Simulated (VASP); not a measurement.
Calculation: SCAN meta-GGA, VASP's PBE PAW potentials (set 64) (plane waves; VASP 6.6.1). For the first row: Run with 520 eV cut-off, 9×9×9 Γ-centred mesh, first-order Methfessel-Paxton smearing of 0.10 eV, potentials Rb_sv.

| system | energy (eV/atom) |
|---|---|
| Rb (bcc) | -20.7346 |
| Rb atom | -19.9819 |

Atoms are spin-polarised in a large box without symmetry, with the spin fixed by Hund's rule, and may not be in the lowest state of each functional; no zero-point energy is added.

Problem. From the energies in the table, work out the cohesive energy per atom of Rb.

Solution. The references average (1×(-19.9819))/1 = -19.9819 eV, so the cohesive energy is -19.9819 − (-20.7346) = 0.753 eV/atom. Measured: 0.860 eV/atom at 0 K (as given by Daniel Mejia-Rodriguez et al., Physical Review B (2018), arXiv:1807.09216; static lattice: zero-point vibration energy added).

The solid is elemental Rb in the bcc structure.
